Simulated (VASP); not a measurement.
# TaSnO3 (P4/mmm) in VASP: single point with r2SCAN

Aim: the single point of TaSnO3 with r2SCAN.

Everything below comes from runs of VASP 6.6.1. Logs are shortened: lines on timing, memory, paths and dates and some standing lists are left out, and cuts for length are marked.

**1. The cell of the first run**

The structure is tetragonal, space group P4/mmm (No. 123). Conventional cell: a = 3.880 Å, b = 3.880 Å, c = 4.035 Å, α = 90.00°, β = 90.00°, γ = 90.00°. Ta (site symmetry 4/mmm) has 6 O at 1.94 to 2.02 Å within 2.6 Å. Sn (site symmetry 4/mmm) has 12 O at 2.74 to 2.80 Å and 8 Ta at 3.41 Å within 3.6 Å. Within 2.6 Å of O (site symmetry mmm) lie 2 Ta at 1.94 Å. O (site symmetry 4/mmm) has 2 Ta at 2.02 Å within 2.7 Å.

**2. Single point, r2SCAN (strain +0.000 along x and y, +0.040 along z)**

The input, POSCAR:

```
TaSnO3
1.0
    3.8800000000      0.0000000000      0.0000000000
    0.0000000000      3.8800000000      0.0000000000
    0.0000000000      0.0000000000      4.0352000000
Ta Sn O
1 1 3
Direct
    0.5000000000      0.5000000000      0.5000000000
    0.0000000000      0.0000000000      0.0000000000
    0.0000000000      0.5000000000      0.5000000000
    0.5000000000      0.0000000000      0.5000000000
    0.5000000000      0.5000000000      0.0000000000
```

The input, INCAR.step1:

```
PREC     = Accurate       # precision mode
ENCUT    = 520            # plane-wave cutoff, eV
ISMEAR   = 0              # smearing method
SIGMA    = 0.15           # smearing width, eV
LREAL    = False          # projectors in reciprocal space
LASPH    = True           # aspherical terms in the spheres
NELM     = 60             # most SCF steps
NBANDS   = 30             # bands
GGA      = PE             # functional
ALGO     = Normal         # electronic algorithm
EDIFF    = 1E-4           # SCF threshold, eV
LWAVE    = True           # write WAVECAR
LCHARG   = False          # write CHGCAR
```

The input, INCAR.step2:

```
PREC     = Accurate       # precision mode
ENCUT    = 520            # plane-wave cutoff, eV
EDIFF    = 1E-7           # SCF threshold, eV
ISMEAR   = 0              # smearing method
SIGMA    = 0.15           # smearing width, eV
LREAL    = False          # projectors in reciprocal space
LASPH    = True           # aspherical terms in the spheres
NELM     = 60             # most SCF steps
ALGO     = Normal         # electronic algorithm
ISIF     = 2              # what is computed and relaxed
LWAVE    = False          # write WAVECAR
LCHARG   = True           # write CHGCAR
METAGGA  = R2SCAN         # meta-GGA
LMIXTAU  = True         
LELF     = True           # ELF
LVHAR    = True         
NBANDS   = 30             # bands
ISTART   = 1
```

The input, KPOINTS:

```
regular mesh
0
Gamma
  12 12 12
```

Potentials or basis: VASP PAW PBE potentials, release 64 (Ta_pv, Sn_d, O).

The run is started by

```
$ cat potpaw_PBE.64/Ta_pv/POTCAR potpaw_PBE.64/Sn_d/POTCAR potpaw_PBE.64/O/POTCAR > POTCAR
$ cp INCAR.step1 INCAR
$ mpirun -np 1 vasp_std > vasp.out
$ cp INCAR.step2 INCAR
$ mpirun -np 1 vasp_std > vasp.out
```

OUTCAR:

```text
PREC = Accurate
   ENCUT = 520
   EDIFF = 1E-7
   ISMEAR = 0
   LREAL = False
   LASPH = True
   NELM = 60
   ISIF = 2
   METAGGA = R2SCAN
   ISTART = 1

 ion  position               nearest neighbor table
   1  0.500  0.500  0.500-   3 1.94   4 1.94   4 1.94   3 1.94   5 2.02   5 2.02   2 3.41   2 3.41
                             2 3.41   2 3.41   2 3.41   2 3.41   2 3.41   2 3.41
   2  0.000  0.000  0.000-   5 2.74   5 2.74   5 2.74   5 2.74   4 2.80   3 2.80   4 2.80   3 2.80
                             4 2.80   3 2.80   4 2.80   3 2.80   1 3.41   1 3.41   1 3.41   1 3.41
   3  0.000  0.500  0.500-   1 1.94   1 1.94   2 2.80   2 2.80   2 2.80   2 2.80
   4  0.500  0.000  0.500-   1 1.94   1 1.94   2 2.80   2 2.80   2 2.80   2 2.80
   5  0.500  0.500  0.000-   1 2.02   1 2.02   2 2.74   2 2.74   2 2.74   2 2.74

  LATTYP: Found a simple tetragonal cell.
 ALAT       =     3.8800000000
 C/A-ratio  =     1.0400000000

  Lattice vectors:

 A1 = (   3.8800000000,   0.0000000000,   0.0000000000)
 A2 = (   0.0000000000,   3.8800000000,   0.0000000000)
 A3 = (   0.0000000000,   0.0000000000,   4.0352000000)

Analysis of symmetry for initial positions (statically):
=====================================================================
 Subroutine PRICEL returns:
 Original cell was already a primitive cell.

 Routine SETGRP: Setting up the symmetry group for a
 simple tetragonal supercell.

 Subroutine GETGRP returns: Found 16 space group operations
 (whereof 16 operations were pure point group operations)
 out of a pool of 16 trial point group operations.

The static configuration has the point symmetry D_4h.

Analysis of symmetry for dynamics (positions and initial velocities):
=====================================================================
 Subroutine PRICEL returns:
 Original cell was already a primitive cell.

 Routine SETGRP: Setting up the symmetry group for a
 simple tetragonal supercell.

 Subroutine GETGRP returns: Found 16 space group operations
 (whereof 16 operations were pure point group operations)
 out of a pool of 16 trial point group operations.

The dynamic configuration has the point symmetry D_4h.

 Subroutine INISYM returns: Found 16 space group operations
 (whereof 16 operations are pure point group operations),
 and found     1 'primitive' translations

----------------------------------------------------------------------------------------

                                     Primitive cell

  volume of cell :      60.7475

  direct lattice vectors                    reciprocal lattice vectors
     3.880000000  0.000000000  0.000000000     0.257731959  0.000000000  0.000000000
     0.000000000  3.880000000  0.000000000     0.000000000  0.257731959  0.000000000
     0.000000000  0.000000000  4.035200000     0.000000000  0.000000000  0.247819191

  length of vectors
     3.880000000  3.880000000  4.035200000     0.257731959  0.257731959  0.247819191

  position of ions in fractional coordinates (direct lattice)
     0.500000000  0.500000000  0.500000000
     0.000000000  0.000000000  0.000000000
     0.000000000  0.500000000  0.500000000
     0.500000000  0.000000000  0.500000000
     0.500000000  0.500000000  0.000000000

  ion indices of the primitive-cell ions
   primitive index   ion index
                 1           1
                 2           2
                 3           3
                 4           4
                 5           5

----------------------------------------------------------------------------------------

 KPOINTS: regular mesh

Automatic generation of k-mesh.
 Grid dimensions read from file:
 generate k-points for:   12   12   12

 Generating k-lattice:

  Cartesian coordinates                     Fractional coordinates (reciprocal lattice)
     0.021477663  0.000000000  0.000000000     0.083333333  0.000000000  0.000000000
     0.000000000  0.021477663  0.000000000     0.000000000  0.083333333  0.000000000
     0.000000000  0.000000000  0.020651599     0.000000000  0.000000000  0.083333333

  Length of vectors
     0.021477663  0.021477663  0.020651599

  Shift w.r.t. Gamma in fractional coordinates (k-lattice)
     0.000000000  0.000000000  0.000000000

 Subroutine IBZKPT returns following result:
 ===========================================

 Found    196 irreducible k-points:

 Following reciprocal coordinates:
            Coordinates               Weight
  0.000000  0.000000  0.000000      1.000000
  0.083333  0.000000  0.000000      4.000000
  0.166667  0.000000  0.000000      4.000000
  0.250000  0.000000  0.000000      4.000000
  0.333333  0.000000  0.000000      4.000000
  0.416667  0.000000  0.000000      4.000000
[... 16 lines left out ...]
  0.333333  0.333333  0.000000      4.000000
  0.416667  0.333333  0.000000      8.000000
 [... further k-points ...]
   k-points           NKPTS =    196   k-points in BZ     NKDIM =    196   number of bands    NBANDS=     30
   number of dos      NEDOS =    301   number of ions     NIONS =      5
   total plane-waves  NPLWV =  27000
   dimension x,y,z NGX =    30 NGY =   30 NGZ =   30
   dimension x,y,z NGXF=    60 NGYF=   60 NGZF=   60
   ions per type =               1   1   3
   NGX,Y,Z   is equivalent  to a cutoff of  12.85, 12.85, 12.36 a.u.
   NGXF,Y,Z  is equivalent  to a cutoff of  25.71, 25.71, 24.72 a.u.
 SYSTEM =  unknown system
   PREC   = accura    normal or accurate (medium, high low for compatibility)
   ISTART =      1    job   : 0-new  1-cont  2-samecut
   ICHARG =      0    charge: 1-file 2-atom 10-const
   ISPIN  =      1    spin polarized calculation?
   LNONCOLLINEAR =      F non collinear calculations
   LSORBIT =      F    spin-orbit coupling
   LASPH  =      T    aspherical Exc in radial PAW
   ENCUT  =  520.0 eV  38.22 Ry    6.18 a.u.   7.21  7.21  7.50*2*pi/ulx,y,z
   NELM   =     60;   NELMIN=  2; NELMDL=  0     # of ELM steps
   EDIFF  = 0.1E-06   stopping-criterion for ELM
   LREAL  =      F    real-space projection
   EDIFFG = 0.1E-05   stopping-criterion for IOM
   NSW    =      0    number of steps for IOM
   IBRION =     -1    ionic relax: 0-MD 1-quasi-New 2-CG
   NFREE  =      0    steps in history (QN), initial steepest desc. (CG)
   ISIF   =      2    stress and relaxation
   ISYM   =      2    0-nonsym 1-usesym 2-fastsym
   POTIM  = 0.5000    time-step for ionic-motion
   TEBEG  =    0.0;   TEEND  =   0.0 temperature during run
   PSTRESS=    0.0 pullay stress
   NELECT =      43.0000    total number of electrons
   NUPDOWN=      -1.0000    fix difference up-down
   EMIN   =  10.00;   EMAX   =-10.00  energy-range for DOS
   EFERMI =   0.00;   METHOD = LEGACY
   ISMEAR =     0;   SIGMA  =   0.15  broadening in eV -4-tet -1-fermi 0-gaus
   EFERMI_NEDOS =   21; number of points for ismear=-14 and -15
   IALGO  =     38    algorithm
   IMIX   =      4    mixing-type and parameters
     AMIX     =   0.40;   BMIX     =  1.00
     AMIX_MAG =   1.60;   BMIX_MAG =  1.00
  volume/ion in A,a.u.               =      12.15        81.99
  Fermi-wavevector in a.u.,A,eV,Ry     =   1.458998  2.757107 28.962399  2.128676
  Thomas-Fermi vector in A             =   2.575617
   LORBIT       =      0    0 simple, 1 ext, 2 COOP (PROOUT), +10 PAW based schemes
   METAGGA = R2SCAN    functional components
   LHFCALC =     F    Hartree Fock is set to
   AEXX    =    0.0000 exact exchange contribution
   IVDW    =     0    specifies the selected vdW correction
   LEPSILON=     F    determine dielectric tensor
   LRPA    =     F    only Hartree local field effects (RPA)
 non-spin polarized calculation
 Gauss-broadening in eV      SIGMA  =   0.15
  energy-cutoff  :      520.00
  volume of cell :       60.75
 maximum number of plane-waves:      1660
 NGX is ok and might be reduce to    30
   NGX = 15   NGY = 15   NGZ = 15

 number of electron      43.0000006 magnetization

 Free energy of the ion-electron system (eV)
  ---------------------------------------------------
  ext. energy  EPLUGINS =         0.00000000
  ---------------------------------------------------
  free energy    TOTEN  =      -101.15665870 eV

  energy without entropy =     -101.13004507  energy(sigma->0) =     -101.14335188

 E-fermi :   9.1649     XC(G=0): -12.5684

 val. band max:        9.1638238989   @ k =   0.3333   0.1667   0.0000
 cond. band min:       9.1710938119   @ k =   0.1667   0.0000   0.0000
 fundamental gap:      0.0072699130
 Fermi energy:         9.1649205171

 k-point     1 :       0.0000    0.0000    0.0000
  band No.  band energies     occupation
      1     -28.8911      2.00000
      2     -28.8911      2.00000
      3     -28.7994      2.00000
      4     -15.1057      2.00000
      5     -15.0862      2.00000
      6     -15.0248      2.00000
[... 22 lines left out ...]
     29      13.8061      0.00000
     30      15.1623      0.00000

 k-point     2 :       0.0833    0.0000    0.0000
  band No.  band energies     occupation
      1     -28.9032      2.00000
      2     -28.8907      2.00000
      3     -28.7990      2.00000
      4     -15.1018      2.00000
      5     -15.0819      2.00000
      6     -15.0258      2.00000
[... 22 lines left out ...]
     29      14.0836      0.00000
     30      15.4105      0.00000

 k-point     3 :       0.1667    0.0000    0.0000
  band No.  band energies     occupation
      1     -28.9360      2.00000
      2     -28.8896      2.00000
      3     -28.7978      2.00000
      4     -15.0914      2.00000
      5     -15.0702      2.00000
      6     -15.0284      2.00000
[... 22 lines left out ...]
     29      14.7557      0.00000
     30      15.7619      0.00000

 k-point     4 :       0.2500    0.0000    0.0000
  band No.  band energies     occupation
      1     -28.9803      2.00000
      2     -28.8881      2.00000
      3     -28.7963      2.00000
      4     -15.0779      2.00000
      5     -15.0544      2.00000
      6     -15.0320      2.00000
[... 616 lines left out ...]
     29      17.9939      0.00000
     30      18.4716      0.00000

 k-point    23 :       0.3333    0.3333    0.0000
  band No.  band energies     occupation
      1     -29.0189      2.00000
      2     -29.0179      2.00000
      3     -28.7899      2.00000
      4     -15.0946      2.00000
      5     -15.0418      2.00000
      6     -15.0364      2.00000
[... 22 lines left out ...]
     29      17.9586      0.00000
     30      18.3446      0.00000

 k-point    24 :       0.4167    0.3333    0.0000
  band No.  band energies     occupation
      1     -29.0497      2.00000
      2     -29.0170      2.00000
      3     -28.7888      2.00000
      4     -15.1101      2.00000
      5     -15.0389      2.00000
      6     -15.0387      2.00000
[... 22 lines left out ...]
     29      17.9598      0.00000
     30      18.7677      0.00000

 [... further k-points ...]

------------------------ aborting loop because EDIFF is reached ----------------------------------------

  FORCE on cell =-STRESS in cart. coord.  units (eV):
  Direction    XX          YY          ZZ          XY          YZ          ZX
  --------------------------------------------------------------------------------------
  -------------------------------------------------------------------------------------
  Total       10.0798143     10.0798143      4.8208501      0.0000000      0.0000000     -0.0000000
  in kB      265.8487341    265.8487341    127.1468772      0.0000000      0.0000000     -0.0000000
  external PRESSURE =     219.6147818 kB  Pullay stress =       0.0000000 kB

 VOLUME and BASIS-vectors are now :
 -----------------------------------------------------------------------------
  energy-cutoff  :      520.00
  volume of cell :       60.75
      direct lattice vectors                 reciprocal lattice vectors
     3.880000000  0.000000000  0.000000000     0.257731959  0.000000000  0.000000000
     0.000000000  3.880000000  0.000000000     0.000000000  0.257731959  0.000000000
     0.000000000  0.000000000  4.035200000     0.000000000  0.000000000  0.247819191

 POSITION                                       TOTAL-FORCE (eV/Angst)
 -----------------------------------------------------------------------------------
      1.94000      1.94000      2.01760         0.000000      0.000000      0.000000
      0.00000      0.00000      0.00000         0.000000      0.000000      0.000000
      0.00000      1.94000      2.01760         0.000000      0.000000      0.000000
      1.94000      0.00000      2.01760         0.000000      0.000000      0.000000
      1.94000      1.94000      0.00000         0.000000      0.000000      0.000000
 -----------------------------------------------------------------------------------
    total drift:                                0.000000      0.000000     -0.000000

  FREE ENERGIE OF THE ION-ELECTRON SYSTEM (eV)
  ---------------------------------------------------
  free  energy   TOTEN  =      -101.1566587031 eV

  energy  without entropy=     -101.1300450662  energy(sigma->0) =     -101.14335188
```

Wall time 13 min (1 thread of Intel Xeon 6975P-C, shared host); peak memory 0.43 GiB.

Results:

```
Free energy : -101.1567 eV
Pressure    : 22.0 GPa
```

Caveat: the cell differs from its parent crystal (strain +0.000 along x and y, +0.040 along z); the PAW data sets were made with another functional, which shifts forces and pressure a little; spin-orbit coupling is left out, which moves the levels of the heavy elements; an odd number of electrons without spin polarisation forces a metal; a magnetic or distorted state may lie lower.
